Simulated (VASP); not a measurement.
# YHg2 (P1) in VASP: a series of runs

Runs on YHg2. Level: PBEsol. Tasks: single point.

Program: VASP 6.6.1. These are calculated values, not measurements. Logs are shortened: lines on timing, memory, paths and dates and some standing lists are left out, and cuts for length are marked.

### Step 1. The crystal as given

The typed cell holds 3 atoms: a = 4.763 Å, b = 4.763 Å, c = 3.530 Å, α = 90.00°, β = 90.00°, γ = 120.00°.

### Step 2. Single point, PBEsol

The input, INCAR:

```
PREC = Accurate
ENCUT = 520
EDIFF = 1E-7
ISMEAR = 1
SIGMA = 0.01
LREAL = False
LASPH = True
NELM = 100
ALGO = Normal
ISIF = 2
LWAVE = False
LCHARG = True
GGA = PS
LELF = True
LVHAR = True
NBANDS = 24
```

The input, KPOINTS:

```
regular mesh
0
Gamma
  5 5 6
```

The input, POSCAR:

```
YHg2
1.0
    4.7630350436      0.0000000000      0.0000000000
   -2.3815175218      4.1249121408      0.0000000000
    0.0000000000      0.0000000000      3.5300968171
Y Hg
1 2
Direct
    0.0003400000      0.9960400000      0.0090100000
    0.3336800000      0.6703700000      0.5007100000
    0.6629900000      0.3332600000      0.5036800000
```

Potentials or basis: VASP PAW PBE potentials, release 64 (Y_sv, Hg).

Launch:

```bash
cat potpaw_PBE.64/Y_sv/POTCAR potpaw_PBE.64/Hg/POTCAR > POTCAR
mpirun -np 1 vasp_std > vasp.out
```

OUTCAR:

```text
PREC = Accurate
   ENCUT = 520
   EDIFF = 1E-7
   ISMEAR = 1
   LREAL = False
   LASPH = True
   NELM = 100
   ISIF = 2
   GGA = PS

 ion  position               nearest neighbor table
   1  0.000  0.996  0.009-   2 3.23   3 3.24   3 3.24   2 3.25   2 3.26   3 3.26   3 3.26   2 3.28
                             2 3.28   3 3.29   3 3.31   2 3.31
   2  0.334  0.670  0.501-   3 2.73   3 2.75   3 2.77   1 3.23   1 3.25   1 3.26   1 3.28   1 3.28
                             1 3.31
   3  0.663  0.333  0.504-   2 2.73   2 2.75   2 2.77   1 3.24   1 3.24   1 3.26   1 3.26   1 3.29
                             1 3.31

  LATTYP: Found a hexagonal cell.
 ALAT       =     4.7630350436
 C/A-ratio  =     0.7411444142

  Lattice vectors:

 A1 = (   4.7630350436,   0.0000000000,   0.0000000000)
 A2 = (  -2.3815175218,   4.1249121408,   0.0000000000)
 A3 = (   0.0000000000,   0.0000000000,   3.5300968171)

Analysis of symmetry for initial positions (statically):
=====================================================================
 Subroutine PRICEL returns:
 Original cell was already a primitive cell.

 Routine SETGRP: Setting up the symmetry group for a
 hexagonal supercell.

 Subroutine GETGRP returns: Found  1 space group operations
 (whereof  1 operations were pure point group operations)
 out of a pool of 24 trial point group operations.

The static configuration has the point symmetry C_1 .

Analysis of symmetry for dynamics (positions and initial velocities):
=====================================================================
 Subroutine PRICEL returns:
 Original cell was already a primitive cell.

 Routine SETGRP: Setting up the symmetry group for a
 hexagonal supercell.

 Subroutine GETGRP returns: Found  1 space group operations
 (whereof  1 operations were pure point group operations)
 out of a pool of 24 trial point group operations.

The dynamic configuration has the point symmetry C_1 .

 Subroutine INISYM returns: Found  1 space group operations
 (whereof  1 operations are pure point group operations),
 and found     1 'primitive' translations

----------------------------------------------------------------------------------------

                                     Primitive cell

  volume of cell :      69.3562

  direct lattice vectors                    reciprocal lattice vectors
     4.763035044  0.000000000  0.000000000     0.209950166  0.121214703  0.000000000
    -2.381517522  4.124912141  0.000000000     0.000000000  0.242429406  0.000000000
[... 83 lines left out ...]
   LSORBIT =      F    spin-orbit coupling
   LASPH  =      T    aspherical Exc in radial PAW
   ENCUT  =  520.0 eV  38.22 Ry    6.18 a.u.   8.86  8.86  6.56*2*pi/ulx,y,z
   NELM   =    100;   NELMIN=  2; NELMDL= -5     # of ELM steps
   EDIFF  = 0.1E-06   stopping-criterion for ELM
   LREAL  =      F    real-space projection
   EDIFFG = 0.1E-05   stopping-criterion for IOM
   NSW    =      0    number of steps for IOM
   IBRION =     -1    ionic relax: 0-MD 1-quasi-New 2-CG
   NFREE  =      0    steps in history (QN), initial steepest desc. (CG)
   ISIF   =      2    stress and relaxation
   ISYM   =      2    0-nonsym 1-usesym 2-fastsym
   POTIM  = 0.5000    time-step for ionic-motion
   TEBEG  =    0.0;   TEEND  =   0.0 temperature during run
   PSTRESS=    0.0 pullay stress
   NELECT =      35.0000    total number of electrons
   NUPDOWN=      -1.0000    fix difference up-down
   EMIN   =  10.00;   EMAX   =-10.00  energy-range for DOS
   EFERMI =   0.00;   METHOD = LEGACY
   ISMEAR =     1;   SIGMA  =   0.01  broadening in eV -4-tet -1-fermi 0-gaus
   EFERMI_NEDOS =   21; number of points for ismear=-14 and -15
   IALGO  =     38    algorithm
   IMIX   =      4    mixing-type and parameters
     AMIX     =   0.40;   BMIX     =  1.00
     AMIX_MAG =   1.60;   BMIX_MAG =  1.00
  volume/ion in A,a.u.               =      23.12       156.01
  Fermi-wavevector in a.u.,A,eV,Ry     =   1.303374  2.463020 23.113367  1.698785
  Thomas-Fermi vector in A             =   2.434381
   LORBIT       =      0    0 simple, 1 ext, 2 COOP (PROOUT), +10 PAW based schemes
   GGA     = PS    functional components
   LHFCALC =     F    Hartree Fock is set to
   AEXX    =    0.0000 exact exchange contribution
   IVDW    =     0    specifies the selected vdW correction
   LEPSILON=     F    determine dielectric tensor
   LRPA    =     F    only Hartree local field effects (RPA)
 non-spin polarized calculation
 Methfessel and Paxton  Order N= 1 SIGMA  =   0.01
  energy-cutoff  :      520.00
  volume of cell :       69.36
 maximum number of plane-waves:      1885
   NGX = 17   NGY = 17   NGZ = 13

 number of electron      35.0000003 magnetization

 Free energy of the ion-electron system (eV)
  ---------------------------------------------------
  ext. energy  EPLUGINS =         0.00000000
  ---------------------------------------------------
  free energy    TOTEN  =        -9.50490317 eV

  energy without entropy =       -9.50493001  energy(sigma->0) =       -9.50491211

 E-fermi :   3.9525     XC(G=0): -11.1182

 val. band max:        3.9483344187   @ k =   0.0000  -0.2000   0.3333
 cond. band min:       3.9555524704   @ k =   0.0000   0.0000   0.0000
 fundamental gap:      0.0072180517
 Fermi energy:         3.9525463506

 k-point     1 :       0.0000    0.0000    0.0000
  band No.  band energies     occupation
      1     -39.1349      2.00000
      2     -19.1523      2.00000
      3     -19.1496      2.00000
      4     -18.9553      2.00000
      5      -5.3380      2.00000
      6      -4.1436      2.00000
[... 637 lines left out ...]
     23       8.2506      0.00000
     24      10.1233      0.00000

 [... further k-points ...]
[... 5 lines left out ...]
  --------------------------------------------------------------------------------------
  -------------------------------------------------------------------------------------
  Total        1.1185045      1.3671958     -0.7183192     -0.0764100     -0.0028160      0.0073379
  in kB       25.8382584     31.5832058    -16.5936903     -1.7651264     -0.0650506      0.1695109
  external PRESSURE =      13.6092580 kB  Pullay stress =       0.0000000 kB

 VOLUME and BASIS-vectors are now :
 -----------------------------------------------------------------------------
  energy-cutoff  :      520.00
  volume of cell :       69.36
      direct lattice vectors                 reciprocal lattice vectors
     4.763035044  0.000000000  0.000000000     0.209950166  0.121214703  0.000000000
    -2.381517522  4.124912141  0.000000000     0.000000000  0.242429406  0.000000000
     0.000000000  0.000000000  3.530096817     0.000000000  0.000000000  0.283278350

 POSITION                                       TOTAL-FORCE (eV/Angst)
 -----------------------------------------------------------------------------------
     -2.37047      4.10858      0.03181        -0.076997      0.076532     -0.065392
     -0.00717      2.76522      1.76755        -0.040670     -0.168644      0.033642
      2.36418      1.37467      1.77804         0.117667      0.092112      0.031750
 -----------------------------------------------------------------------------------
    total drift:                                0.000187     -0.000071     -0.000094

  FREE ENERGIE OF THE ION-ELECTRON SYSTEM (eV)
  ---------------------------------------------------
  free  energy   TOTEN  =        -9.5049031656 eV

  energy  without entropy=       -9.5049300082  energy(sigma->0) =       -9.50491211
```

It took 1.9 min on 1 thread of AMD EPYC 7R13 (Zen 3), shared host; peak memory 0.24 GiB.

What came out:

- Free energy: -9.5049 eV
- Pressure: 1.4 GPa
- Largest force: 0.177 eV/Å
- Band gap on the k mesh: none (metal or under the smearing width)

Forces in eV/Å, atoms in the order of the input:
```
Y   -0.077  0.077 -0.065
Hg  -0.041 -0.169  0.034
Hg   0.118  0.092  0.032
```

Stress tensor (GPa, compression positive):
```
 2.58 -0.18  0.02
-0.18  3.16 -0.01
 0.02 -0.01 -1.66
```

Levels at points of the mesh, in eV from the Fermi level:
```tsv
k point	band 14	band 15	band 16	band 17	band 18	band 19	band 20	band 21
(0.00, 0.00, 0.00)	-6.76	-6.72	-0.80	-0.77	0.00	0.79	3.34	3.34
(0.00, 0.00, 0.50)	-6.28	-5.27	-3.60	1.18	1.22	2.36	2.36	3.09
```

Caveat: the PAW data sets were made with another functional, which shifts forces and pressure a little. The run has no spin-orbit coupling, so splittings on Hg are missing.

### Step 3. Single point, PBEsol

This run uses another cell than the first one, of 23.23 Å³/atom, 1.005 times its volume.

The input, INCAR:

```
SYSTEM = YHg2
  PREC = Accurate
  ENCUT = 520
  EDIFF = 1E-6
  ISMEAR = 1
  SIGMA = 0.01
  LREAL = .FALSE.
  LASPH = .TRUE.
  NELM = 100
  ALGO = Normal
  ISIF = 2
  LWAVE = .FALSE.
  LCHARG = .FALSE.
  GGA = PS
  NBANDS = 24
```

The input, KPOINTS:

```
regular mesh
0
G
  5 5 6
  0 0 0
```

The input, POSCAR:

```
YHg2
1.0
    4.7710000000      0.0000000000      0.0000000000
   -2.3855000000      4.1318100000      0.0000000000
    0.0000000000      0.0000000000      3.5360000000
Y Hg
1 2
Direct
    0.0003400000      0.9960400000      0.0090100000
    0.3336800000      0.6703700000      0.5007100000
    0.6629900000      0.3332600000      0.5036800000
```

Potentials or basis: VASP PAW PBE potentials, release 64 (Y_sv, Hg).

Launch:

```bash
cat potpaw_PBE.64/Y_sv/POTCAR potpaw_PBE.64/Hg/POTCAR > POTCAR
mpirun -np 1 vasp_std > vasp.out
```

OUTCAR:

```text
SYSTEM = YHg2
   PREC = Accurate
   ENCUT = 520
   EDIFF = 1E-6
   ISMEAR = 1
   LREAL = .FALSE.
   LASPH = .TRUE.
   NELM = 100
   ISIF = 2
   GGA = PS

 ion  position               nearest neighbor table
   1  0.000  0.996  0.009-   2 3.23   3 3.25   3 3.25   2 3.26   2 3.26   3 3.27   3 3.27   2 3.28
                             2 3.29   3 3.29   3 3.31   2 3.32
   2  0.334  0.670  0.501-   3 2.74   3 2.75   3 2.77   1 3.23   1 3.26   1 3.26   1 3.28   1 3.29
                             1 3.32
   3  0.663  0.333  0.504-   2 2.74   2 2.75   2 2.77   1 3.25   1 3.25   1 3.27   1 3.27   1 3.29
                             1 3.31

  LATTYP: Found a hexagonal cell.
 ALAT       =     4.7710000000
 C/A-ratio  =     0.7411444142

  Lattice vectors:

 A1 = (   4.7710000000,   0.0000000000,   0.0000000000)
 A2 = (  -2.3855000000,   4.1318100000,   0.0000000000)
 A3 = (   0.0000000000,   0.0000000000,   3.5360000000)

Analysis of symmetry for initial positions (statically):
=====================================================================
 Subroutine PRICEL returns:
 Original cell was already a primitive cell.

 Routine SETGRP: Setting up the symmetry group for a
 hexagonal supercell.

[... 169 lines left out ...]
 E-fermi :   3.9166     XC(G=0): -11.0929

 val. band max:        3.9124557880   @ k =   0.0000  -0.2000   0.3333
 cond. band min:       3.9189605374   @ k =   0.0000   0.0000   0.0000
 fundamental gap:      0.0065047493
 Fermi energy:         3.9166283551

 k-point     1 :       0.0000    0.0000    0.0000
  band No.  band energies     occupation
      1     -39.1890      2.00000
      2     -19.2038      2.00000
      3     -19.2012      2.00000
      4     -19.0095      2.00000
      5      -5.3428      2.00000
      6      -4.1562      2.00000
[... 637 lines left out ...]
     23       8.1814      0.00000
     24      10.0515      0.00000

 [... further k-points ...]

------------------------ aborting loop because EDIFF is reached ----------------------------------------

  FORCE on cell =-STRESS in cart. coord.  units (eV):
  Direction    XX          YY          ZZ          XY          YZ          ZX
  --------------------------------------------------------------------------------------
  -------------------------------------------------------------------------------------
  Total        0.8969544      1.1408400     -0.8478742     -0.0748064     -0.0028551      0.0071990
  in kB       20.6166888     26.2224531    -19.4885698     -1.7194408     -0.0656246      0.1654699
  external PRESSURE =       9.1168574 kB  Pullay stress =       0.0000000 kB

 VOLUME and BASIS-vectors are now :
 -----------------------------------------------------------------------------
  energy-cutoff  :      520.00
  volume of cell :       69.70
      direct lattice vectors                 reciprocal lattice vectors
     4.771000000  0.000000000  0.000000000     0.209599665  0.121012341  0.000000000
    -2.385500000  4.131810000  0.000000000     0.000000000  0.242024682  0.000000000
     0.000000000  0.000000000  3.536000000     0.000000000  0.000000000  0.282805430

 POSITION                                       TOTAL-FORCE (eV/Angst)
 -----------------------------------------------------------------------------------
     -2.37443      4.11545      0.03186        -0.074888      0.074431     -0.063738
     -0.00718      2.76984      1.77051        -0.040232     -0.165134      0.032707
      2.36813      1.37697      1.78101         0.115120      0.090703      0.031031
 -----------------------------------------------------------------------------------
    total drift:                                0.000162     -0.000058     -0.000109

  FREE ENERGIE OF THE ION-ELECTRON SYSTEM (eV)
  ---------------------------------------------------
  free  energy   TOTEN  =        -9.5075172505 eV

  energy  without entropy=       -9.5075347428  energy(sigma->0) =       -9.50752308
```

OSZICAR:

```text
N       E                     dE             d eps       ncg     rms          rms(c)
DAV:   1     0.243550242131E+03    0.24355E+03   -0.17899E+04  3648   0.142E+03
DAV:   2    -0.159245540949E+01   -0.24514E+03   -0.23488E+03  4024   0.364E+02
DAV:   3    -0.100739302474E+02   -0.84815E+01   -0.84102E+01  5240   0.641E+01
DAV:   4    -0.102152004195E+02   -0.14127E+00   -0.14103E+00  4240   0.663E+00
DAV:   5    -0.102180638010E+02   -0.28634E-02   -0.28339E-02  4824   0.735E-01    0.281E+01
DAV:   6    -0.962263546773E+01    0.59543E+00   -0.12371E+00  3968   0.100E+01    0.171E+01
DAV:   7    -0.951362193083E+01    0.10901E+00   -0.57221E-01  4408   0.448E+00    0.428E+00
DAV:   8    -0.951040640892E+01    0.32155E-02   -0.35122E-02  4440   0.122E+00    0.614E-01
DAV:   9    -0.950749050750E+01    0.29159E-02   -0.15162E-02  4128   0.738E-01    0.137E-01
DAV:  10    -0.950752428038E+01   -0.33773E-04   -0.88809E-04  4224   0.144E-01    0.358E-02
DAV:  11    -0.950751515886E+01    0.91215E-05   -0.48161E-05  4520   0.437E-02    0.152E-02
DAV:  12    -0.950751722289E+01   -0.20640E-05   -0.40844E-06  4112   0.130E-02    0.110E-02
DAV:  13    -0.950751725055E+01   -0.27655E-07   -0.10379E-06  2736   0.724E-03
   1 F= -.95075173E+01 E0= -.95075231E+01  d E =0.174922E-04
```

It took 1.7 min on 1 thread of AMD EPYC 7R13 (Zen 3), shared host; peak memory 0.24 GiB.

Results:

| Item | Value |
| --- | --- |
| Free energy | -9.5075 eV |
| Pressure | 0.9 GPa |
| Largest force | 0.173 eV/Å |
| Band gap on the k mesh | none (metal or under the smearing width) |

Forces in eV/Å, atoms in the order of the input:
```
Y   -0.075  0.074 -0.064
Hg  -0.040 -0.165  0.033
Hg   0.115  0.091  0.031
```

Stress tensor (GPa, compression positive):
```
 2.06 -0.17  0.02
-0.17  2.62 -0.01
 0.02 -0.01 -1.95
```

Caveat: the PAW data sets were made with another functional, which shifts forces and pressure a little. The run has no spin-orbit coupling, so splittings on Hg are missing.

### Step 4. Single point, PBEsol

This run uses another cell than the first one, of 23.23 Å³/atom, 1.005 times its volume.

The input, INCAR:

```
ALGO     = Normal         # electronic algorithm
EDIFF    = 1E-6           # SCF threshold, eV
ENCUT    = 520            # plane-wave cutoff, eV
GGA      = PS             # functional
ISIF     = 2              # what is computed and relaxed
ISMEAR   = 1              # smearing method
LASPH    = True           # aspherical terms in the spheres
LCHARG   = False          # write CHGCAR
LREAL    = False          # projectors in reciprocal space
LWAVE    = False          # write WAVECAR
NBANDS   = 24             # bands
NELM     = 80             # most SCF steps
PREC     = Accurate       # precision mode
SIGMA    = 0.01           # smearing width, eV
```

The input, KPOINTS:

```
k-points
0
Gamma
  5 5 6
```

Edit POSCAR of step 3 so:

```diff
@@ -10,2 +10,2 @@
     0.3336800000      0.6703700000      0.5007100000
-    0.6629900000      0.3332600000      0.5036800000
+    0.6635950617      0.3344701234      0.5036800000
```

Launch:

```bash
cat potpaw_PBE.64/Y_sv/POTCAR potpaw_PBE.64/Hg/POTCAR > POTCAR
mpirun -np 1 vasp_std > vasp.out
```

Run time: 91 s. Hardware: 1 thread of AMD EPYC 7R13 (Zen 3), shared host; peak memory 0.25 GiB.

Results (log left out):

| Item | Value |
| --- | --- |
| Free energy | -9.5079 eV |
| Pressure | 0.9 GPa |
| Largest force | 0.138 eV/Å |
| Band gap on the k mesh | none (metal or under the smearing width) |

Forces in eV/Å, atoms in the order of the input:
```
Y   -0.075  0.083 -0.064
Hg  -0.041 -0.127  0.033
Hg   0.116  0.044  0.031
```

Stress tensor (GPa, compression positive):
```
 2.15 -0.17  0.02
-0.17  2.53 -0.01
 0.02 -0.01 -1.95
```

Levels at points of the mesh, in eV from the Fermi level:
| k point | band 14 | band 15 | band 16 | band 17 | band 18 | band 19 | band 20 | band 21 |
| --- | --- | --- | --- | --- | --- | --- | --- | --- |
| (0.00, 0.00, 0.00) | -6.75 | -6.72 | -0.79 | -0.77 | 0.00 | 0.77 | 3.32 | 3.33 |
| (0.00, 0.00, 0.50) | -6.27 | -5.26 | -3.58 | 1.17 | 1.20 | 2.34 | 2.35 | 3.05 |

Caveat: the PAW data sets were made with another functional, which shifts forces and pressure a little.

### Step 5. Single point, PBEsol

This run uses another cell than the first one, of 23.23 Å³/atom, 1.005 times its volume.

The input, INCAR:

```
PREC     = Accurate       # precision mode
ENCUT    = 520            # plane-wave cutoff, eV
EDIFF    = 1E-7           # SCF threshold, eV
ISMEAR   = 1              # smearing method
SIGMA    = 0.01           # smearing width, eV
LREAL    = F              # projectors in reciprocal space
LASPH    = T              # aspherical terms in the spheres
NELM     = 80             # most SCF steps
ALGO     = Normal         # electronic algorithm
ISIF     = 2              # what is computed and relaxed
LWAVE    = F              # write WAVECAR
LCHARG   = T              # write CHGCAR
GGA      = PS             # functional
LELF     = T              # ELF
LVHAR    = T            
NBANDS   = 24             # bands
```

The input, KPOINTS:

```
regular mesh
0
Gamma
  5 5 6
```

Edit POSCAR of step 4 so:

```diff
@@ -10,2 +10,2 @@
     0.3336800000      0.6703700000      0.5007100000
-    0.6635950617      0.3344701234      0.5036800000
+    0.6623849383      0.3320498766      0.5036800000
```

Launch:

```bash
cat potpaw_PBE.64/Y_sv/POTCAR potpaw_PBE.64/Hg/POTCAR > POTCAR
mpirun -np 1 vasp_std > vasp.out
```

Run time: 1.9 min. Hardware: 1 thread of AMD EPYC 7R13 (Zen 3), shared host; peak memory 0.24 GiB.

It converged, with:

```yaml
Free_energy: -9.5069 eV
Pressure: 0.9 GPa
Largest_force: 0.210 eV/Å
Band_gap_on_the_k_mesh: none (metal or under the smearing width)
```

Forces on the atoms (eV/Å):
```
Y   -0.075  0.066 -0.064
Hg  -0.039 -0.204  0.033
Hg   0.114  0.137  0.031
```

Stress tensor (GPa, compression positive):
```
 1.98 -0.17  0.02
-0.17  2.72  0.00
 0.02  0.00 -1.95
```

Levels at points of the mesh, in eV from the Fermi level:
```
           k point  band 15  band 16  band 17  band 18  band 19  band 20
(0.00, 0.00, 0.00)    -6.71    -0.80    -0.76     0.00     0.77     3.32
(0.00, 0.00, 0.50)    -5.26    -3.58     1.17     1.21     2.34     2.35
```

Caveat: the PAW data sets were made with another functional, which shifts forces and pressure a little.
